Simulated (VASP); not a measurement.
# LiCo3O4 (I4/mmm) in VASP: reference runs

Reference runs on LiCo3O4: the cell as given.

Program: VASP 6.6.1. These are calculated values, not measurements. Logs are shortened: lines on timing, memory, paths and dates and some standing lists are left out, and cuts for length are marked.

## (1) Starting point

It takes space group I4/mmm (No. 139, tetragonal). The conventional cell has a = 4.188 Å, b = 4.188 Å, c = 8.646 Å, α = 90.00°, β = 90.00°, γ = 90.00°. Co (site symmetry -4m2) has 6 O at 2.10 to 2.16 Å as nearest neighbours. Co (site symmetry 4/mmm) is surrounded by 6 O at 2.01 to 2.09 Å. O (site symmetry 4mm) is surrounded by 5 Co at 2.01 to 2.10 Å and 1 Li at 2.31 Å. O (site symmetry mmm) is surrounded by 4 Co at 2.09 to 2.16 Å and 2 Li at 2.09 Å. Around Li (site symmetry 4/mmm) lie 6 O at 2.09 to 2.31 Å.

The cell comes from a database or a generator and needn't be the stable form of this composition.

## (2) Single point, PBE, collinear spin, ferromagnetic start

Contents of INCAR:

```
  ALGO = Normal
  EDIFF = 1E-7
  ENCUT = 520
  GGA = PE
  ISIF = 2
  ISMEAR = -1
  ISPIN = 2
  LASPH = T
  LCHARG = F
  LMAXMIX = 4
  LORBIT = 11
  LREAL = F
  LWAVE = F
  MAGMOM = 2 2 2 0 0 0 0 0
  NBANDS = 41
  NELM = 150
  PREC = Accurate
  SIGMA = 0.05
```

Contents of KPOINTS:

```
k-points
0
Gamma
  9 9 9
```

Contents of POSCAR:

```
LiCo3O4
1.0
   -2.0939010000      2.0939010000      4.3231670000
    2.0939010000     -2.0939010000      4.3231670000
    2.0939010000      2.0939010000     -4.3231670000
Co O Li
3 4 1
Direct
    0.7500000000      0.2500000000      0.5000000000
    0.5000000000      0.5000000000      0.0000000000
    0.2500000000      0.7500000000      0.5000000000
    0.7328670000      0.7328670000      0.0000000000
    0.5000000000      0.0000000000      0.5000000000
    0.2671330000      0.2671330000      0.0000000000
    0.0000000000      0.5000000000      0.5000000000
    0.0000000000      0.0000000000      0.0000000000
```

Potentials or basis: VASP PAW PBE potentials, release 64 (Co, O, Li_sv).

Launch:

```bash
$ cat potpaw_PBE.64/Co/POTCAR potpaw_PBE.64/O/POTCAR potpaw_PBE.64/Li_sv/POTCAR > POTCAR
$ mpirun -np 1 vasp_std > vasp.out
```

OUTCAR:

```text
EDIFF = 1E-7
   ENCUT = 520
   GGA = PE
   ISIF = 2
   ISMEAR = -1
   ISPIN = 2
   LASPH = T
   LORBIT = 11
   LREAL = F
   NELM = 150
   PREC = Accurate

 ion  position               nearest neighbor table
   1  0.750  0.250  0.500-   6 2.10   4 2.10   6 2.10   4 2.10   5 2.16   7 2.16   3 2.96   3 2.96
                             3 2.96   3 2.96   2 3.01   2 3.01   2 3.01   2 3.01
   2  0.500  0.500  0.000-   4 2.01   6 2.01   5 2.09   7 2.09   5 2.09   7 2.09   1 3.01   3 3.01
                             1 3.01   3 3.01   3 3.01   3 3.01   1 3.01   1 3.01
   3  0.250  0.750  0.500-   6 2.10   4 2.10   6 2.10   4 2.10   5 2.16   7 2.16   1 2.96   1 2.96
                             1 2.96   1 2.96   2 3.01   2 3.01   2 3.01   2 3.01
   4  0.733  0.733  0.000-   2 2.01   1 2.10   3 2.10   1 2.10   3 2.10
   5  0.500  0.000  0.500-   2 2.09   8 2.09   2 2.09   8 2.09   3 2.16   1 2.16
   6  0.267  0.267  0.000-   2 2.01   1 2.10   3 2.10   3 2.10   1 2.10
   7  0.000  0.500  0.500-   2 2.09   8 2.09   8 2.09   2 2.09   3 2.16   1 2.16
   8  0.000  0.000  0.000-   5 2.09   7 2.09   7 2.09   5 2.09

  LATTYP: Found a body centered tetragonal cell.
 ALAT       =     4.1878020000
 C/A-ratio  =     2.0646472780

  Lattice vectors:

 A1 = (  -2.0939010000,   2.0939010000,   4.3231670000)
 A2 = (   2.0939010000,  -2.0939010000,   4.3231670000)
 A3 = (   2.0939010000,   2.0939010000,  -4.3231670000)

Analysis of symmetry for initial positions (statically):
=====================================================================
 Subroutine PRICEL returns:
 Original cell was already a primitive cell.

 Routine SETGRP: Setting up the symmetry group for a
 body centered tetragonal supercell.

 Subroutine GETGRP returns: Found 16 space group operations
 (whereof 16 operations were pure point group operations)
 out of a pool of 16 trial point group operations.

The static configuration has the point symmetry D_4h.

Analysis of symmetry for dynamics (positions and initial velocities):
=====================================================================
 Subroutine PRICEL returns:
 Original cell was already a primitive cell.

 Routine SETGRP: Setting up the symmetry group for a
 body centered tetragonal supercell.

 Subroutine GETGRP returns: Found 16 space group operations
 (whereof 16 operations were pure point group operations)
 out of a pool of 16 trial point group operations.

The dynamic configuration has the point symmetry D_4h.

Analysis of structural, dynamic, and magnetic symmetry:
=====================================================================
 Subroutine PRICEL returns:
 Original cell was already a primitive cell.

 Routine SETGRP: Setting up the symmetry group for a
[... 164 lines left out ...]
  energy without entropy =      -50.16868966  energy(sigma->0) =      -50.22137926

 E-fermi :   6.2930     XC(G=0): -11.8004

 val. band max:        6.2926439074   @ k =   0.4444   0.3333   0.0000
 cond. band min:       6.2933791072   @ k =  -0.4444   0.1111  -0.0000
 fundamental gap:      0.0007351998
 Fermi energy:         6.2929762086

 spin component 1

 k-point     1 :       0.0000    0.0000    0.0000
  band No.  band energies     occupation
      1     -38.1839      1.00000
      2     -13.3942      1.00000
      3     -12.3631      1.00000
      4     -11.8243      1.00000
      5     -11.3842      1.00000
      6       0.1830      1.00000
[... 997 lines left out ...]
     38      16.9217      0.00000
     39      17.1810      0.00000

 [... further k-points ...]

 spin component 2

 k-point     1 :       0.0000    0.0000    0.0000
  band No.  band energies     occupation
      1     -38.1800      1.00000
      2     -13.0995      1.00000
      3     -12.0182      1.00000
      4     -11.5318      1.00000
      5     -11.1119      1.00000
      6       0.3990      1.00000
[... 997 lines left out ...]
     38      17.2731      0.00000
     39      17.4642      0.00000

 [... further k-points ...]

 [bands above 39 left out]

------------------------ aborting loop because EDIFF is reached ----------------------------------------

  FORCE on cell =-STRESS in cart. coord.  units (eV):
  Direction    XX          YY          ZZ          XY          YZ          ZX
  --------------------------------------------------------------------------------------
  -------------------------------------------------------------------------------------
  Total       -4.3218328     -4.3218328     -6.0513993      0.0000000      0.0000000      0.0000000
  in kB      -91.3280639    -91.3280639   -127.8769001      0.0000000      0.0000000      0.0000000
  external PRESSURE =    -103.5110093 kB  Pullay stress =       0.0000000 kB

 VOLUME and BASIS-vectors are now :
 -----------------------------------------------------------------------------
  energy-cutoff  :      520.00
  volume of cell :       75.82
      direct lattice vectors                 reciprocal lattice vectors
    -2.093901000  2.093901000  4.323167000     0.000000000  0.238788749  0.115655953
     2.093901000 -2.093901000  4.323167000     0.238788749  0.000000000  0.115655953
     2.093901000  2.093901000 -4.323167000     0.238788749  0.238788749  0.000000000

 POSITION                                       TOTAL-FORCE (eV/Angst)
 -----------------------------------------------------------------------------------
      0.00000      2.09390      2.16158         0.000000      0.000000      0.000000
      0.00000      0.00000      4.32317         0.000000      0.000000     -0.000000
      2.09390      0.00000      2.16158         0.000000      0.000000      0.000000
      0.00000      0.00000      6.33661        -0.000000     -0.000000     -0.335698
      0.00000      2.09390      0.00000         0.000000      0.000000     -0.000000
      0.00000      0.00000      2.30972        -0.000000     -0.000000      0.335698
      2.09390      0.00000      0.00000         0.000000      0.000000     -0.000000
      0.00000      0.00000      0.00000         0.000000      0.000000     -0.000000
 -----------------------------------------------------------------------------------
    total drift:                               -0.000000      0.000000     -0.000000

  FREE ENERGIE OF THE ION-ELECTRON SYSTEM (eV)
  ---------------------------------------------------
  free  energy   TOTEN  =       -50.2740688490 eV

  energy  without entropy=      -50.1686896646  energy(sigma->0) =      -50.22137926

 total charge

# of ion       s       p       d       tot
------------------------------------------
    1        0.300   0.365   7.119   7.784
    2        0.327   0.425   7.144   7.896
    3        0.300   0.365   7.119   7.784
    4        1.559   3.410   0.000   4.970
    5        1.559   3.386   0.000   4.945
    6        1.559   3.410   0.000   4.970
    7        1.559   3.386   0.000   4.945
    8        2.016   0.049   0.000   2.066
--------------------------------------------------
tot          9.180  14.797  21.382  45.360

 magnetization (x)

# of ion       s       p       d       tot
------------------------------------------
    1        0.022   0.020   2.335   2.377
    2        0.016   0.015   1.679   1.710
    3        0.022   0.020   2.335   2.377
    4        0.021   0.147   0.000   0.168
    5        0.018   0.119   0.000   0.137
    6        0.021   0.147   0.000   0.168
    7        0.018   0.119   0.000   0.137
    8        0.001   0.000   0.000   0.001
--------------------------------------------------
tot          0.139   0.587   6.349   7.075
```

stdout:

```text
POSCAR found type information on POSCAR CoO Li
 POSCAR found :  3 types and       8 ions
 scaLAPACK will be used
 LDA part: xc-table for (Slater+PW92), standard interpolation
 POSCAR, INCAR and KPOINTS ok, starting setup
 FFT: planning ... GRIDC
 FFT: planning ... GRID_SOFT
 FFT: planning ... GRID
 WAVECAR not read
 entering main loop
```

Run time: 9.6 min. Hardware: 1 thread of Intel Xeon 6975P-C (Granite Rapids), shared host; peak memory 0.51 GiB.

Results:

```
Free energy                                           : -50.2741 eV
Largest force                                         : 0.336 eV/Å
Band gap on the k mesh                                : none (metal or under the smearing width)
Net moment                                            : 7.21 μB per cell
Site moments                                          : Co +2.38, +1.71; O +0.17, +0.14; Li +0.00 μB
Valence electrons inside the program's atomic spheres : Co 7.78, 7.90; O 4.97, 4.95; Li 2.07
```

Forces on the atoms (eV/Å):
```
Co   0.000  0.000  0.000
Co   0.000  0.000  0.000
Co   0.000  0.000  0.000
O    0.000  0.000 -0.336
O    0.000  0.000  0.000
O    0.000  0.000  0.336
O    0.000  0.000  0.000
Li   0.000  0.000  0.000
```

Levels at points of the mesh, in eV from the Fermi level:
Spin up:
```tsv
k point	band 29	band 30	band 31	band 32	band 33	band 34
(0.00, 0.00, 0.00)	-1.63	-1.63	-0.91	-0.80	2.36	7.82
```
Spin down:
```
           k point  band 19  band 20  band 21  band 22  band 23  band 24  band 25  band 26  band 27  band 28
(0.00, 0.00, 0.00)    -0.75    -0.75    -0.65    -0.28    -0.28    -0.15    -0.15     0.04     0.24     0.35
```

Caveat: the cutoff is under 1.25 times the usual one of these potentials, so pressure, stress and relaxed cells hold a basis-set (Pulay) error; semilocal functionals often make such compounds metallic where correlation or magnetic order opens a gap, which also shifts bond lengths.
